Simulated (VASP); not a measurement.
# Si (I4/mmm) in VASP: settings compared, part 4 of 7

VASP 6.6.1.

**45. Equation of state, PBE, 21.90 Å³/atom**

Input file INCAR:

```
SYSTEM = Si
PREC = Accurate
ENCUT = 450
EDIFF = 1E-6
ISMEAR = 0
SIGMA = 0.01
LREAL = .False.
LASPH = .True.
NELM = 100
ALGO = Normal
ISIF = 2
LWAVE = .False.
LCHARG = .False.
GGA = PE
ADDGRID = .False.
```

Input file KPOINTS:

```
regular mesh
0
Gamma
  5 5 5
  0 0 0
```

Input file POSCAR:

```
Si
1.0
   -3.3583716224      3.3583716224      1.9414204193
    3.3583716224     -3.3583716224      1.9414204193
    3.3583716224      3.3583716224     -1.9414204193
Si
4
Direct
    0.8211989400      0.1788010600      0.0000000000
    0.1788010600      0.8211989400      0.0000000000
    0.8211989400      0.8211989400      0.6423978800
    0.1788010600      0.1788010600      0.3576021200
```

Potentials or basis: VASP PAW PBE potentials, release 64 (Si).

Started as:

```
$ cat potpaw_PBE.64/Si/POTCAR > POTCAR
$ mpirun -np 1 vasp_std > vasp.out
```

Wall time 12 s (1 thread of AMD EPYC 9R14 (Zen 4), shared host); peak memory 0.16 GiB.

The run converged, but some of its settings lie outside the range that counts as converged, so its numbers aren't taken as properties of the crystal.

Results:

- Free energy: -21.2696 eV
- Pressure: -1.1 GPa
- Largest force: 0.048 eV/Å
- Band gap on the k mesh: 0.84 eV, indirect (least direct gap 0.86 eV)

Caveat: an odd mesh through Γ misses points on the zone boundary, where band edges often lie.

**46. Equation of state, PBE, 20.62 Å³/atom**

Edit INCAR of step 45 so:

```diff
@@ -1,3 +1,3 @@
 SYSTEM = Si
-PREC = Accurate
+PREC = Low
 ENCUT = 450
@@ -5,3 +5,3 @@
 ISMEAR = 0
-SIGMA = 0.01
+SIGMA = 0.05
 LREAL = .False.
```

KPOINTS is that of step 45.

Input file POSCAR:

```
Si
1.0
   -3.2918516469      3.2918516469      1.9029662953
    3.2918516469     -3.2918516469      1.9029662953
    3.2918516469      3.2918516469     -1.9029662953
Si
4
Direct
    0.8211989400      0.1788010600      0.0000000000
    0.1788010600      0.8211989400      0.0000000000
    0.8211989400      0.8211989400      0.6423978800
    0.1788010600      0.1788010600      0.3576021200
```

Started as:

```
$ cat potpaw_PBE.64/Si/POTCAR > POTCAR
$ mpirun -np 1 vasp_std > vasp.out
```

Run time: 6.8 s. Hardware: 1 thread of AMD EPYC 9R14 (Zen 4), shared host; peak memory 0.09 GiB.

The run converged, but some of its settings lie outside the range that counts as converged, so its numbers aren't taken as properties of the crystal.

What came out:

```
Free energy            : -21.2240 eV
Pressure               : 4.2 GPa
Largest force          : 0.038 eV/Å
Band gap on the k mesh : 0.67 eV, indirect (least direct gap 0.81 eV)
```

Caveat: an odd mesh through Γ misses points on the zone boundary, where band edges often lie.

**47. Equation of state, PBE, 21.90 Å³/atom**

INCAR is that of step 46.

KPOINTS is that of step 46.

Input file POSCAR:

```
Si
1.0
   -3.3583716224      3.3583716224      1.9414204193
    3.3583716224     -3.3583716224      1.9414204193
    3.3583716224      3.3583716224     -1.9414204193
Si
4
Direct
    0.8211989400      0.1788010600      0.0000000000
    0.1788010600      0.8211989400      0.0000000000
    0.8211989400      0.8211989400      0.6423978800
    0.1788010600      0.1788010600      0.3576021200
```

Started as:

```
$ cat potpaw_PBE.64/Si/POTCAR > POTCAR
$ mpirun -np 1 vasp_std > vasp.out
```

Wall time 7.3 s (1 thread of AMD EPYC 9R14 (Zen 4), shared host); peak memory 0.08 GiB.

The run converged, but some of its settings lie outside the range that counts as converged, so its numbers aren't taken as properties of the crystal.

What came out:

| Property | Result |
| --- | --- |
| Free energy | -21.2696 eV |
| Pressure | -1.1 GPa |
| Largest force | 0.048 eV/Å |
| Band gap on the k mesh | 0.84 eV, indirect (least direct gap 0.86 eV) |

Caveat: an odd mesh through Γ misses points on the zone boundary, where band edges often lie.

**48. Equation of state, PBE, 20.62 Å³/atom**

Edit INCAR of step 47 so:

```diff
@@ -1,3 +1,3 @@
 SYSTEM = Si
-PREC = Low
+PREC = Normal
 ENCUT = 450
```

KPOINTS is that of step 47.

Input file POSCAR:

```
Si
1.0
   -3.2918516469      3.2918516469      1.9029662953
    3.2918516469     -3.2918516469      1.9029662953
    3.2918516469      3.2918516469     -1.9029662953
Si
4
Direct
    0.8211989400      0.1788010600      0.0000000000
    0.1788010600      0.8211989400      0.0000000000
    0.8211989400      0.8211989400      0.6423978800
    0.1788010600      0.1788010600      0.3576021200
```

Potentials or basis: VASP PAW PBE potentials, release 64 (Si).

Started as:

```
$ cat potpaw_PBE.64/Si/POTCAR > POTCAR
$ mpirun -np 1 vasp_std > vasp.out
```

Wall time 7.6 s (1 thread of AMD EPYC 9R14 (Zen 4), shared host); peak memory 0.11 GiB.

These settings aren't checked as converged: the numbers below hold their error.

Results:

| Item | Value |
| --- | --- |
| Free energy | -21.2242 eV |
| Pressure | 4.2 GPa |
| Largest force | 0.038 eV/Å |
| Band gap on the k mesh | 0.67 eV, indirect (least direct gap 0.81 eV) |

Caveat: an odd mesh through Γ misses points on the zone boundary, where band edges often lie.

**49. Equation of state, PBE, 21.90 Å³/atom**

INCAR is that of step 48.

KPOINTS is that of step 48.

Input file POSCAR:

```
Si
1.0
   -3.3583716224      3.3583716224      1.9414204193
    3.3583716224     -3.3583716224      1.9414204193
    3.3583716224      3.3583716224     -1.9414204193
Si
4
Direct
    0.8211989400      0.1788010600      0.0000000000
    0.1788010600      0.8211989400      0.0000000000
    0.8211989400      0.8211989400      0.6423978800
    0.1788010600      0.1788010600      0.3576021200
```

Started as:

```
$ cat potpaw_PBE.64/Si/POTCAR > POTCAR
$ mpirun -np 1 vasp_std > vasp.out
```

It took 7.8 s on 1 thread of AMD EPYC 9R14 (Zen 4), shared host; peak memory 0.11 GiB.

These settings aren't checked as converged: the numbers below hold their error.

Results:

* Free energy: -21.2696 eV
* Pressure: -1.1 GPa
* Largest force: 0.048 eV/Å
* Band gap on the k mesh: 0.84 eV, indirect (least direct gap 0.86 eV)

Caveat: an odd mesh through Γ misses points on the zone boundary, where band edges often lie.

**50. Equation of state, PBE, 20.62 Å³/atom**

Edit INCAR of step 49 so:

```diff
@@ -1,3 +1,3 @@
 SYSTEM = Si
-PREC = Normal
+PREC = Accurate
 ENCUT = 450
@@ -6,3 +6,3 @@
 SIGMA = 0.05
-LREAL = .False.
+LREAL = Auto
 LASPH = .True.
```

KPOINTS is that of step 49.

Input file POSCAR:

```
Si
1.0
   -3.2918516469      3.2918516469      1.9029662953
    3.2918516469     -3.2918516469      1.9029662953
    3.2918516469      3.2918516469     -1.9029662953
Si
4
Direct
    0.8211989400      0.1788010600      0.0000000000
    0.1788010600      0.8211989400      0.0000000000
    0.8211989400      0.8211989400      0.6423978800
    0.1788010600      0.1788010600      0.3576021200
```

Started as:

```
$ cat potpaw_PBE.64/Si/POTCAR > POTCAR
$ mpirun -np 1 vasp_std > vasp.out
```

It took 16 s on 1 thread of AMD EPYC 9R14 (Zen 4), shared host; peak memory 0.16 GiB.

The run converged, but some of its settings lie outside the range that counts as converged, so its numbers aren't taken as properties of the crystal.

Results:

```
Free energy            : -21.2265 eV
Pressure               : 4.2 GPa
Largest force          : 0.035 eV/Å
Band gap on the k mesh : 0.67 eV, indirect (least direct gap 0.81 eV)
```

Caveat: an odd mesh through Γ misses points on the zone boundary, where band edges often lie.

**51. Equation of state, PBE, 21.90 Å³/atom**

INCAR is that of step 50.

KPOINTS is that of step 50.

Input file POSCAR:

```
Si
1.0
   -3.3583716224      3.3583716224      1.9414204193
    3.3583716224     -3.3583716224      1.9414204193
    3.3583716224      3.3583716224     -1.9414204193
Si
4
Direct
    0.8211989400      0.1788010600      0.0000000000
    0.1788010600      0.8211989400      0.0000000000
    0.8211989400      0.8211989400      0.6423978800
    0.1788010600      0.1788010600      0.3576021200
```

Potentials or basis: VASP PAW PBE potentials, release 64 (Si).

Started as:

```
$ cat potpaw_PBE.64/Si/POTCAR > POTCAR
$ mpirun -np 1 vasp_std > vasp.out
```

Run time: 17 s. Hardware: 1 thread of AMD EPYC 9R14 (Zen 4), shared host; peak memory 0.16 GiB.

The run converged, but some of its settings lie outside the range that counts as converged, so its numbers aren't taken as properties of the crystal.

What came out:

- Free energy: -21.2718 eV
- Pressure: -1.1 GPa
- Largest force: 0.048 eV/Å
- Band gap on the k mesh: 0.84 eV, indirect (least direct gap 0.86 eV)

Caveat: an odd mesh through Γ misses points on the zone boundary, where band edges often lie.

**52. Equation of state, PBE, 20.62 Å³/atom**

Edit INCAR of step 51 so:

```diff
@@ -3,6 +3,6 @@
 ENCUT = 450
-EDIFF = 1E-6
+EDIFF = 0.01
 ISMEAR = 0
 SIGMA = 0.05
-LREAL = Auto
+LREAL = .False.
 LASPH = .True.
```

KPOINTS is that of step 51.

Input file POSCAR:

```
Si
1.0
   -3.2918516469      3.2918516469      1.9029662953
    3.2918516469     -3.2918516469      1.9029662953
    3.2918516469      3.2918516469     -1.9029662953
Si
4
Direct
    0.8211989400      0.1788010600      0.0000000000
    0.1788010600      0.8211989400      0.0000000000
    0.8211989400      0.8211989400      0.6423978800
    0.1788010600      0.1788010600      0.3576021200
```

Started as:

```
$ cat potpaw_PBE.64/Si/POTCAR > POTCAR
$ mpirun -np 1 vasp_std > vasp.out
```

It took 8.2 s on 1 thread of AMD EPYC 9R14 (Zen 4), shared host; peak memory 0.16 GiB.

These settings aren't checked as converged: the numbers below hold their error.

What came out:

| Property | Result |
| --- | --- |
| Free energy | -21.2230 eV |
| Pressure | 4.2 GPa |
| Largest force | 0.039 eV/Å |
| Band gap on the k mesh | 0.66 eV, indirect (least direct gap 0.80 eV) |

Caveat: an odd mesh through Γ misses points on the zone boundary, where band edges often lie.

**53. Equation of state, PBE, 21.90 Å³/atom**

INCAR is that of step 52.

KPOINTS is that of step 52.

Input file POSCAR:

```
Si
1.0
   -3.3583716224      3.3583716224      1.9414204193
    3.3583716224     -3.3583716224      1.9414204193
    3.3583716224      3.3583716224     -1.9414204193
Si
4
Direct
    0.8211989400      0.1788010600      0.0000000000
    0.1788010600      0.8211989400      0.0000000000
    0.8211989400      0.8211989400      0.6423978800
    0.1788010600      0.1788010600      0.3576021200
```

Started as:

```
$ cat potpaw_PBE.64/Si/POTCAR > POTCAR
$ mpirun -np 1 vasp_std > vasp.out
```

Run time: 8.6 s. Hardware: 1 thread of AMD EPYC 9R14 (Zen 4), shared host; peak memory 0.16 GiB.

The run converged, but some of its settings lie outside the range that counts as converged, so its numbers aren't taken as properties of the crystal.

Results:

| Item | Value |
| --- | --- |
| Free energy | -21.2682 eV |
| Pressure | -1.1 GPa |
| Largest force | 0.037 eV/Å |
| Band gap on the k mesh | 0.83 eV, indirect (least direct gap 0.86 eV) |

Caveat: an odd mesh through Γ misses points on the zone boundary, where band edges often lie.

**54. Equation of state, PBE, 20.62 Å³/atom**

Edit INCAR of step 53 so:

```diff
@@ -3,3 +3,3 @@
 ENCUT = 450
-EDIFF = 0.01
+EDIFF = 0.001
 ISMEAR = 0
```

KPOINTS is that of step 53.

Input file POSCAR:

```
Si
1.0
   -3.2918516469      3.2918516469      1.9029662953
    3.2918516469     -3.2918516469      1.9029662953
    3.2918516469      3.2918516469     -1.9029662953
Si
4
Direct
    0.8211989400      0.1788010600      0.0000000000
    0.1788010600      0.8211989400      0.0000000000
    0.8211989400      0.8211989400      0.6423978800
    0.1788010600      0.1788010600      0.3576021200
```

Potentials or basis: VASP PAW PBE potentials, release 64 (Si).

Started as:

```
$ cat potpaw_PBE.64/Si/POTCAR > POTCAR
$ mpirun -np 1 vasp_std > vasp.out
```

Run time: 9.2 s. Hardware: 1 thread of AMD EPYC 9R14 (Zen 4), shared host; peak memory 0.16 GiB.

The run converged, but some of its settings lie outside the range that counts as converged, so its numbers aren't taken as properties of the crystal.

What came out:

| Quantity | Value |
| --- | --- |
| Free energy | -21.2239 eV |
| Pressure | 4.1 GPa |
| Largest force | 0.037 eV/Å |
| Band gap on the k mesh | 0.66 eV, indirect (least direct gap 0.80 eV) |

Caveat: an odd mesh through Γ misses points on the zone boundary, where band edges often lie.

**55. Equation of state, PBE, 21.90 Å³/atom**

INCAR is that of step 54.

KPOINTS is that of step 54.

Input file POSCAR:

```
Si
1.0
   -3.3583716224      3.3583716224      1.9414204193
    3.3583716224     -3.3583716224      1.9414204193
    3.3583716224      3.3583716224     -1.9414204193
Si
4
Direct
    0.8211989400      0.1788010600      0.0000000000
    0.1788010600      0.8211989400      0.0000000000
    0.8211989400      0.8211989400      0.6423978800
    0.1788010600      0.1788010600      0.3576021200
```

Started as:

```
$ cat potpaw_PBE.64/Si/POTCAR > POTCAR
$ mpirun -np 1 vasp_std > vasp.out
```

Run time: 9.3 s. Hardware: 1 thread of AMD EPYC 9R14 (Zen 4), shared host; peak memory 0.16 GiB.

The run converged, but some of its settings lie outside the range that counts as converged, so its numbers aren't taken as properties of the crystal.

What came out:

* Free energy: -21.2693 eV
* Pressure: -1.1 GPa
* Largest force: 0.049 eV/Å
* Band gap on the k mesh: 0.84 eV, indirect (least direct gap 0.86 eV)

Caveat: an odd mesh through Γ misses points on the zone boundary, where band edges often lie.

**56. Equation of state, PBE, 20.62 Å³/atom**

Edit INCAR of step 55 so:

```diff
@@ -3,3 +3,3 @@
 ENCUT = 450
-EDIFF = 0.001
+EDIFF = 1E-4
 ISMEAR = 0
```

KPOINTS is that of step 55.

Input file POSCAR:

```
Si
1.0
   -3.2918516469      3.2918516469      1.9029662953
    3.2918516469     -3.2918516469      1.9029662953
    3.2918516469      3.2918516469     -1.9029662953
Si
4
Direct
    0.8211989400      0.1788010600      0.0000000000
    0.1788010600      0.8211989400      0.0000000000
    0.8211989400      0.8211989400      0.6423978800
    0.1788010600      0.1788010600      0.3576021200
```

Started as:

```
$ cat potpaw_PBE.64/Si/POTCAR > POTCAR
$ mpirun -np 1 vasp_std > vasp.out
```

Wall time 11 s (1 thread of AMD EPYC 9R14 (Zen 4), shared host); peak memory 0.16 GiB.

These settings aren't checked as converged: the numbers below hold their error.

Results:

```
Free energy            : -21.2242 eV
Pressure               : 4.2 GPa
Largest force          : 0.038 eV/Å
Band gap on the k mesh : 0.67 eV, indirect (least direct gap 0.81 eV)
```

Caveat: an odd mesh through Γ misses points on the zone boundary, where band edges often lie.

**57. Equation of state, PBE, 21.90 Å³/atom**

INCAR is that of step 56.

KPOINTS is that of step 56.

Input file POSCAR:

```
Si
1.0
   -3.3583716224      3.3583716224      1.9414204193
    3.3583716224     -3.3583716224      1.9414204193
    3.3583716224      3.3583716224     -1.9414204193
Si
4
Direct
    0.8211989400      0.1788010600      0.0000000000
    0.1788010600      0.8211989400      0.0000000000
    0.8211989400      0.8211989400      0.6423978800
    0.1788010600      0.1788010600      0.3576021200
```

Potentials or basis: VASP PAW PBE potentials, release 64 (Si).

Started as:

```
$ cat potpaw_PBE.64/Si/POTCAR > POTCAR
$ mpirun -np 1 vasp_std > vasp.out
```

Wall time 11 s (1 thread of AMD EPYC 9R14 (Zen 4), shared host); peak memory 0.16 GiB.

The run converged, but some of its settings lie outside the range that counts as converged, so its numbers aren't taken as properties of the crystal.

What came out:

- Free energy: -21.2696 eV
- Pressure: -1.1 GPa
- Largest force: 0.048 eV/Å
- Band gap on the k mesh: 0.84 eV, indirect (least direct gap 0.86 eV)

Caveat: an odd mesh through Γ misses points on the zone boundary, where band edges often lie.

**58. Equation of state, PBE, 20.62 Å³/atom**

Edit INCAR of step 57 so:

```diff
@@ -3,3 +3,3 @@
 ENCUT = 450
-EDIFF = 1E-4
+EDIFF = 1E-5
 ISMEAR = 0
```

KPOINTS is that of step 57.

Input file POSCAR:

```
Si
1.0
   -3.2918516469      3.2918516469      1.9029662953
    3.2918516469     -3.2918516469      1.9029662953
    3.2918516469      3.2918516469     -1.9029662953
Si
4
Direct
    0.8211989400      0.1788010600      0.0000000000
    0.1788010600      0.8211989400      0.0000000000
    0.8211989400      0.8211989400      0.6423978800
    0.1788010600      0.1788010600      0.3576021200
```

Started as:

```
$ cat potpaw_PBE.64/Si/POTCAR > POTCAR
$ mpirun -np 1 vasp_std > vasp.out
```

It took 12 s on 1 thread of AMD EPYC 9R14 (Zen 4), shared host; peak memory 0.16 GiB.

The run converged, but some of its settings lie outside the range that counts as converged, so its numbers aren't taken as properties of the crystal.

What came out:

```yaml
Free_energy: -21.2242 eV
Pressure: 4.2 GPa
Largest_force: 0.038 eV/Å
Band_gap_on_the_k_mesh: 0.67 eV, indirect (least direct gap 0.81 eV)
```

Caveat: an odd mesh through Γ misses points on the zone boundary, where band edges often lie.

**59. Equation of state, PBE, 21.90 Å³/atom**

INCAR is that of step 58.

KPOINTS is that of step 58.

Input file POSCAR:

```
Si
1.0
   -3.3583716224      3.3583716224      1.9414204193
    3.3583716224     -3.3583716224      1.9414204193
    3.3583716224      3.3583716224     -1.9414204193
Si
4
Direct
    0.8211989400      0.1788010600      0.0000000000
    0.1788010600      0.8211989400      0.0000000000
    0.8211989400      0.8211989400      0.6423978800
    0.1788010600      0.1788010600      0.3576021200
```

Started as:

```
$ cat potpaw_PBE.64/Si/POTCAR > POTCAR
$ mpirun -np 1 vasp_std > vasp.out
```

Wall time 12 s (1 thread of AMD EPYC 9R14 (Zen 4), shared host); peak memory 0.16 GiB.

These settings aren't checked as converged: the numbers below hold their error.

Results:

| Quantity | Value |
| --- | --- |
| Free energy | -21.2696 eV |
| Pressure | -1.1 GPa |
| Largest force | 0.048 eV/Å |
| Band gap on the k mesh | 0.84 eV, indirect (least direct gap 0.86 eV) |

Caveat: an odd mesh through Γ misses points on the zone boundary, where band edges often lie.

**60. Equation of state, PBE, 20.62 Å³/atom**

Edit INCAR of step 59 so:

```diff
@@ -3,3 +3,3 @@
 ENCUT = 450
-EDIFF = 1E-5
+EDIFF = 1E-6
 ISMEAR = 0
@@ -14,2 +14,2 @@
 GGA = PE
-ADDGRID = .False.
+ADDGRID = .True.
```

KPOINTS is that of step 59.

Input file POSCAR:

```
Si
1.0
   -3.2918516469      3.2918516469      1.9029662953
    3.2918516469     -3.2918516469      1.9029662953
    3.2918516469      3.2918516469     -1.9029662953
Si
4
Direct
    0.8211989400      0.1788010600      0.0000000000
    0.1788010600      0.8211989400      0.0000000000
    0.8211989400      0.8211989400      0.6423978800
    0.1788010600      0.1788010600      0.3576021200
```

Potentials or basis: VASP PAW PBE potentials, release 64 (Si).

Started as:

```
$ cat potpaw_PBE.64/Si/POTCAR > POTCAR
$ mpirun -np 1 vasp_std > vasp.out
```

Wall time 15 s (1 thread of AMD EPYC 9R14 (Zen 4), shared host); peak memory 0.23 GiB.

These settings aren't checked as converged: the numbers below hold their error.

Results:

```
Free energy            : -21.2242 eV
Pressure               : 4.2 GPa
Largest force          : 0.038 eV/Å
Band gap on the k mesh : 0.67 eV, indirect (least direct gap 0.81 eV)
```

Caveat: an odd mesh through Γ misses points on the zone boundary, where band edges often lie.

**61. Equation of state, PBE, 21.90 Å³/atom**

INCAR is that of step 60.

KPOINTS is that of step 60.

Input file POSCAR:

```
Si
1.0
   -3.3583716224      3.3583716224      1.9414204193
    3.3583716224     -3.3583716224      1.9414204193
    3.3583716224      3.3583716224     -1.9414204193
Si
4
Direct
    0.8211989400      0.1788010600      0.0000000000
    0.1788010600      0.8211989400      0.0000000000
    0.8211989400      0.8211989400      0.6423978800
    0.1788010600      0.1788010600      0.3576021200
```

Started as:

```
$ cat potpaw_PBE.64/Si/POTCAR > POTCAR
$ mpirun -np 1 vasp_std > vasp.out
```

It took 16 s on 1 thread of AMD EPYC 9R14 (Zen 4), shared host; peak memory 0.22 GiB.

The run converged, but some of its settings lie outside the range that counts as converged, so its numbers aren't taken as properties of the crystal.

Results:

| Quantity | Value |
| --- | --- |
| Free energy | -21.2696 eV |
| Pressure | -1.1 GPa |
| Largest force | 0.048 eV/Å |
| Band gap on the k mesh | 0.84 eV, indirect (least direct gap 0.86 eV) |

Caveat: an odd mesh through Γ misses points on the zone boundary, where band edges often lie.

**62. Equation of state, PBE, 20.62 Å³/atom**

Edit INCAR of step 61 so:

```diff
@@ -7,3 +7,3 @@
 LREAL = .False.
-LASPH = .True.
+LASPH = .False.
 NELM = 100
@@ -14,2 +14,2 @@
 GGA = PE
-ADDGRID = .True.
+ADDGRID = .False.
```

KPOINTS is that of step 61.

Input file POSCAR:

```
Si
1.0
   -3.2918516469      3.2918516469      1.9029662953
    3.2918516469     -3.2918516469      1.9029662953
    3.2918516469      3.2918516469     -1.9029662953
Si
4
Direct
    0.8211989400      0.1788010600      0.0000000000
    0.1788010600      0.8211989400      0.0000000000
    0.8211989400      0.8211989400      0.6423978800
    0.1788010600      0.1788010600      0.3576021200
```

Started as:

```
$ cat potpaw_PBE.64/Si/POTCAR > POTCAR
$ mpirun -np 1 vasp_std > vasp.out
```

It took 12 s on 1 thread of AMD EPYC 9R14 (Zen 4), shared host; peak memory 0.16 GiB.

The run converged, but some of its settings lie outside the range that counts as converged, so its numbers aren't taken as properties of the crystal.

Results:

| Quantity | Value |
| --- | --- |
| Free energy | -21.2242 eV |
| Pressure | 4.2 GPa |
| Largest force | 0.038 eV/Å |
| Band gap on the k mesh | 0.67 eV, indirect (least direct gap 0.81 eV) |

Caveat: an odd mesh through Γ misses points on the zone boundary, where band edges often lie.

(Continued in part 5 of 7.)
